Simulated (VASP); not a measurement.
# AlCo2Si8 (a cell with a defect) in VASP: relaxation of the atoms with PBE

Aim: the relaxation of the atoms of AlCo2Si8 (a cell with a defect) with PBE.

All numbers are computed with VASP 6.6.1; they aren't measurements. Logs are shortened: lines on timing, memory, paths and dates and some standing lists are left out, and cuts for length are marked.

### 1 The cell of the first run

The cell holds a defect, 11 atoms: a = 5.401 Å, b = 5.401 Å, c = 5.401 Å, α = 90.00°, β = 90.00°, γ = 90.00°.

### 2 Relaxation of the atoms, PBE

File INCAR:

```
PREC = Accurate ; ENCUT = 520
EDIFF = 1E-7 ; ISMEAR = -1
SIGMA = 0.5 ; LREAL = F
LASPH = T ; NELM = 120
ALGO = Normal ; ISIF = 2
LWAVE = F ; LCHARG = F
GGA = PE ; IBRION = 2
NSW = 90 ; EDIFFG = -0.02
GGA_COMPAT = F ; NELMIN = 4
```

File KPOINTS:

```
Automatic mesh
0
Gamma
  3 3 3
```

File POSCAR:

```
AlCo2Si8
1.0
    5.4005860000      0.0000000000      0.0000000000
    0.0000000000      5.4005860000      0.0000000000
    0.0000000000      0.0000000000      5.4005860000
Al Co Si
1 2 8
Direct
   -0.5000000000     -0.5000000000      0.0000000000
   -0.0096483400      0.4903613300      0.4762224800
    0.4903407600     -0.0096342400      0.5238041400
    0.2531507200      0.2661145000      0.7482533500
    0.2500000000      0.7500000000      0.2500000000
    0.7500000000      0.2500000000      0.2500000000
    0.7500000000      0.7500000000      0.7500000000
    0.2661568600      0.2531584200      0.2517200200
    0.2500000000      0.7500000000      0.7500000000
    0.7500000000      0.2500000000      0.7500000000
    0.7500000000      0.7500000000      0.2500000000
```

Potentials or basis: VASP PAW PBE potentials, release 64 (Al, Co, Si).

Launch:

```console
> cat potpaw_PBE.64/Al/POTCAR potpaw_PBE.64/Co/POTCAR potpaw_PBE.64/Si/POTCAR > POTCAR
> mpirun -np 1 vasp_std > vasp.out
```

OUTCAR:

```text
PREC = Accurate
   ENCUT = 520
   EDIFF = 1E-7
   ISMEAR = -1
   LREAL = F
   LASPH = T
   NELM = 120
   ISIF = 2
   GGA = PE
   IBRION = 2
   NSW = 90
   EDIFFG = -0.02
   NELMIN = 4

 ion  position               nearest neighbor table
   1  0.500  0.500  0.000-   8 2.28   4 2.28   6 2.34   7 2.34   5 2.34   9 2.34  10 2.34  11 2.34

   2  0.990  0.490  0.476-   6 2.21  11 2.27   8 2.31   5 2.33  10 2.36   4 2.37   7 2.42   9 2.47

   3  0.490  0.990  0.524-   9 2.21   7 2.27   4 2.31  10 2.33   5 2.36   8 2.37  11 2.42   6 2.47

   4  0.253  0.266  0.748-   1 2.28   3 2.31   2 2.37   9 2.61   8 2.68  10 2.68  10 2.72   8 2.72
                             9 2.79
   5  0.250  0.750  0.250-   2 2.33   1 2.34   3 2.36   8 2.68   9 2.70  11 2.70   9 2.70  11 2.70
                             8 2.72
   6  0.750  0.250  0.250-   2 2.21   1 2.34   3 2.47   8 2.61  10 2.70  11 2.70  10 2.70  11 2.70
                             8 2.79
   7  0.750  0.750  0.750-   3 2.27   1 2.34   2 2.42   9 2.70  10 2.70  11 2.70  11 2.70  10 2.70
                             9 2.70
   8  0.266  0.253  0.252-   1 2.28   2 2.31   3 2.37   6 2.61   4 2.68   5 2.68   5 2.72   4 2.72
                             6 2.79
   9  0.250  0.750  0.750-   3 2.21   1 2.34   2 2.47   4 2.61   5 2.70   7 2.70   5 2.70   7 2.70
                             4 2.79
  10  0.750  0.250  0.750-   3 2.33   1 2.34   2 2.36   4 2.68   6 2.70   7 2.70   6 2.70   7 2.70
                             4 2.72
  11  0.750  0.750  0.250-   2 2.27   1 2.34   3 2.42   5 2.70   6 2.70   7 2.70   7 2.70   6 2.70
                             5 2.70

  LATTYP: Found a simple cubic cell.
 ALAT       =     5.4005860000

  Lattice vectors:

 A1 = (   5.4005860000,   0.0000000000,   0.0000000000)
 A2 = (   0.0000000000,   5.4005860000,   0.0000000000)
 A3 = (   0.0000000000,   0.0000000000,   5.4005860000)

Analysis of symmetry for initial positions (statically):
=====================================================================
 Subroutine PRICEL returns:
 Original cell was already a primitive cell.

 Routine SETGRP: Setting up the symmetry group for a
 simple cubic supercell.

 Subroutine GETGRP returns: Found  1 space group operations
 (whereof  1 operations were pure point group operations)
 out of a pool of 48 trial point group operations.

The static configuration has the point symmetry C_1 .

Analysis of symmetry for dynamics (positions and initial velocities):
=====================================================================
 Subroutine PRICEL returns:
 Original cell was already a primitive cell.

 Routine SETGRP: Setting up the symmetry group for a
 simple cubic supercell.

 Subroutine GETGRP returns: Found  1 space group operations
 (whereof  1 operations were pure point group operations)
 out of a pool of 48 trial point group operations.
[... 115 lines left out ...]
   ISYM   =      2    0-nonsym 1-usesym 2-fastsym
   POTIM  = 0.5000    time-step for ionic-motion
   TEBEG  =    0.0;   TEEND  =   0.0 temperature during run
   PSTRESS=    0.0 pullay stress
   NELECT =      53.0000    total number of electrons
   NUPDOWN=      -1.0000    fix difference up-down
   EMIN   =  10.00;   EMAX   =-10.00  energy-range for DOS
   EFERMI =   0.00;   METHOD = LEGACY
   ISMEAR =    -1;   SIGMA  =   0.50  broadening in eV -4-tet -1-fermi 0-gaus
   EFERMI_NEDOS =   21; number of points for ismear=-14 and -15
   IALGO  =     38    algorithm
   IMIX   =      4    mixing-type and parameters
     AMIX     =   0.40;   BMIX     =  1.00
     AMIX_MAG =   1.60;   BMIX_MAG =  1.00
  volume/ion in A,a.u.               =      14.32        96.63
  Fermi-wavevector in a.u.,A,eV,Ry     =   1.138656  2.151748 17.640466  1.296538
  Thomas-Fermi vector in A             =   2.275360
   LORBIT       =      0    0 simple, 1 ext, 2 COOP (PROOUT), +10 PAW based schemes
   GGA     = PE    functional components
   LHFCALC =     F    Hartree Fock is set to
   AEXX    =    0.0000 exact exchange contribution
   IVDW    =     0    specifies the selected vdW correction
   LEPSILON=     F    determine dielectric tensor
   LRPA    =     F    only Hartree local field effects (RPA)
 conjugate gradient relaxation of ions
 non-spin polarized calculation
  energy-cutoff  :      520.00
  volume of cell :      157.52
 maximum number of plane-waves:      4254
   NGX = 21   NGY = 21   NGZ = 21

--------------------------------------- Ionic step        1  -------------------------------------------

 number of electron      53.0000008 magnetization

 Free energy of the ion-electron system (eV)
  ---------------------------------------------------
  ext. energy  EPLUGINS =         0.00000000
  ---------------------------------------------------
  free energy    TOTEN  =       -61.81527728 eV

  energy without entropy =      -57.95075064  energy(sigma->0) =      -59.88301396

------------------------ aborting loop because EDIFF is reached ----------------------------------------

  FORCE on cell =-STRESS in cart. coord.  units (eV):
  Direction    XX          YY          ZZ          XY          YZ          ZX
  --------------------------------------------------------------------------------------
  -------------------------------------------------------------------------------------
  Total       10.3205436     10.3214076      8.7210338      0.9564634     -0.6604951      0.6541155
  in kB      104.9761150    104.9849031     88.7065921      9.7287324     -6.7182714      6.6533808
  external PRESSURE =      99.5558701 kB  Pullay stress =       0.0000000 kB
[... 116 lines left out ...]
  FREE ENERGIE OF THE ION-ELECTRON SYSTEM (eV)
  ---------------------------------------------------
  free  energy   TOTEN  =       -63.0707237765 eV

  energy  without entropy=      -59.2162857358  energy(sigma->0) =      -61.14350476

[... ionic steps 4 to 9 ...]

--------------------------------------- Ionic step       10  -------------------------------------------

 number of electron      53.0000008 magnetization

------------------------ aborting loop because EDIFF is reached ----------------------------------------
[... 85 lines left out ...]
--------------------------------------- Ionic step       12  -------------------------------------------

 number of electron      53.0000009 magnetization

 Free energy of the ion-electron system (eV)
  ---------------------------------------------------
  ext. energy  EPLUGINS =         0.00000000
  ---------------------------------------------------
  free energy    TOTEN  =       -63.21662839 eV

  energy without entropy =      -59.29634080  energy(sigma->0) =      -61.25648459

 E-fermi :   9.4774     XC(G=0): -11.1057

 val. band max:        9.4579637928   @ k =  -0.3333   0.0000   0.3333
 cond. band min:       9.5888924624   @ k =   0.0000   0.0000   0.3333
 fundamental gap:      0.1309286695
 Fermi energy:         9.4773585357

 k-point     1 :       0.0000    0.0000    0.0000
  band No.  band energies     occupation
      1      -3.9724      2.00000
      2      -0.0682      2.00000
      3       0.0190      2.00000
      4       0.0261      2.00000
      5       1.1621      2.00000
      6       2.2104      2.00000
[... 517 lines left out ...]
  FREE ENERGIE OF THE ION-ELECTRON SYSTEM (eV)
  ---------------------------------------------------
  free  energy   TOTEN  =       -63.2166283903 eV

  energy  without entropy=      -59.2963407975  energy(sigma->0) =      -61.25648459

 reached required accuracy - stopping structural energy minimisation
```

OSZICAR:

```text
N       E                     dE             d eps       ncg     rms          rms(c)
DAV:   1     0.299512244350E+03    0.29951E+03   -0.21293E+04   896   0.152E+03
DAV:   2    -0.320860086212E+02   -0.33160E+03   -0.32377E+03   896   0.330E+02
DAV:   3    -0.648602825131E+02   -0.32774E+02   -0.31494E+02  1192   0.102E+02
[... 208 lines left out ...]
DAV:   4    -0.632166284165E+02    0.32414E-04   -0.12980E-04  1416   0.125E-01    0.168E-02
DAV:   5    -0.632166284180E+02   -0.15266E-08   -0.32698E-05  1304   0.410E-02    0.112E-02
DAV:   6    -0.632166295330E+02   -0.11150E-05   -0.22720E-05  1328   0.721E-02    0.140E-02
DAV:   7    -0.632166283284E+02    0.12045E-05   -0.88962E-06  1296   0.451E-02    0.282E-03
DAV:   8    -0.632166283903E+02   -0.61862E-07   -0.99832E-07   968   0.504E-03
  12 F= -.63216628E+02 E0= -.61256485E+02  d E =-.603169E-03
```

CONTCAR:

```text
AlCo2Si8
   1.00000000000000
     5.4005859999999997    0.0000000000000000    0.0000000000000000
     0.0000000000000000    5.4005859999999997    0.0000000000000000
     0.0000000000000000    0.0000000000000000    5.4005859999999997
  Al              Co              Si
     1     2     8
Direct
     0.5007307376747905    0.5007308361695652    0.0000003219163796
     0.0004720832218005    0.4993892996662748    0.4809750367796635
     0.4993891685288166    0.0004715705603447    0.5190251274118881
     0.2253484010033440    0.2360518693451005    0.7491878629111157
     0.2348075699515141    0.7751812207276588    0.2508454891607466
     0.7649888778257351    0.2246380373173666    0.2508918052004975
     0.7743793177018624    0.7640124926694931    0.7473321499559107
     0.2360519338437469    0.2253488527364679    0.2508121212783411
     0.2246382031176019    0.7649880767347176    0.7491084878223119
     0.7751798106314610    0.2348079795820372    0.7491543064766717
     0.7640138964993342    0.7743797744909741    0.2526672810864730

  0.00000000E+00  0.00000000E+00  0.00000000E+00
  0.00000000E+00  0.00000000E+00  0.00000000E+00
  0.00000000E+00  0.00000000E+00  0.00000000E+00
  0.00000000E+00  0.00000000E+00  0.00000000E+00
  0.00000000E+00  0.00000000E+00  0.00000000E+00
  0.00000000E+00  0.00000000E+00  0.00000000E+00
  0.00000000E+00  0.00000000E+00  0.00000000E+00
  0.00000000E+00  0.00000000E+00  0.00000000E+00
  0.00000000E+00  0.00000000E+00  0.00000000E+00
  0.00000000E+00  0.00000000E+00  0.00000000E+00
  0.00000000E+00  0.00000000E+00  0.00000000E+00
```

Run time: 24 min. Hardware: 1 thread of Intel Xeon 8259CL, shared host; peak memory 0.29 GiB.

What came out:

* Free energy: -63.2166 eV
* Energy gained by relaxing: 127.4 meV/atom
* Ionic steps: 12
* Pressure after relaxing: 6.4 GPa
* Largest force after relaxing: 0.016 eV/Å
* Band gap on the k mesh: zero (an odd number of electrons rules out a gap without spin polarisation)

Forces in eV/Å, atoms in the order of the input:
```
Al  -0.005 -0.005  0.000
Co  -0.005  0.007 -0.012
Co   0.007 -0.005  0.012
Si   0.011  0.000 -0.005
Si   0.010 -0.011  0.005
Si  -0.011  0.004  0.002
Si   0.003 -0.004  0.012
Si   0.000  0.011  0.005
Si   0.004 -0.011 -0.002
Si  -0.011  0.010 -0.005
Si  -0.004  0.003 -0.012
```

Stress tensor (GPa, compression positive):
```
 8.00 -0.05  0.00
-0.05  8.00  0.00
 0.00  0.00  3.17
```

Step by step:
```
step  energy change (eV)  largest force (eV/Å)  pressure (GPa)
   1              0.0000                2.1879            9.96
   2             -1.0886                0.9016            7.54
   3             -1.2554                0.7629            7.70
   4             -1.3657                0.3176            7.10
   5             -1.3727                0.3387            7.01
   6             -1.3938                0.1059            6.59
   7             -1.3959                0.1444            6.43
   8             -1.3986                0.0582            6.35
   9             -1.3987                0.0725            6.33
  10             -1.3999                0.0432            6.34
  11             -1.4007                0.0560            6.37
  12             -1.4014                0.0156            6.39
```

Final structure:
```xyz
11
Lattice="5.4006 0.0000 0.0000 0.0000 5.4006 0.0000 0.0000 0.0000 5.4006" Properties=species:S:1:pos:R:3 pbc="T T T"
Al    2.7042    2.7042    0.0000
Co    0.0026    2.6970    2.5975
Co    2.6970    0.0025    2.8030
Si    1.2170    1.2748    4.0461
Si    1.2681    4.1864    1.3547
Si    4.1314    1.2132    1.3550
Si    4.1821    4.1261    4.0360
Si    1.2748    1.2170    1.3545
Si    1.2132    4.1314    4.0456
Si    4.1864    1.2681    4.0459
Si    4.1261    4.1821    1.3646
```

Caveat: the k points lie up to 0.39 Å⁻¹ apart, too coarse for converged energies and pressures of a metal; the highest band is partly filled, so the run has too few bands; so wide a smearing shifts energies and pressures; an odd number of electrons without spin polarisation forces a metal; a magnetic or distorted state may lie lower. Spin polarisation is off, so any magnetic state and its effect on volume and gap are missing.

The gap in the log of VASP goes by the Fermi energy; the results here count the filled bands.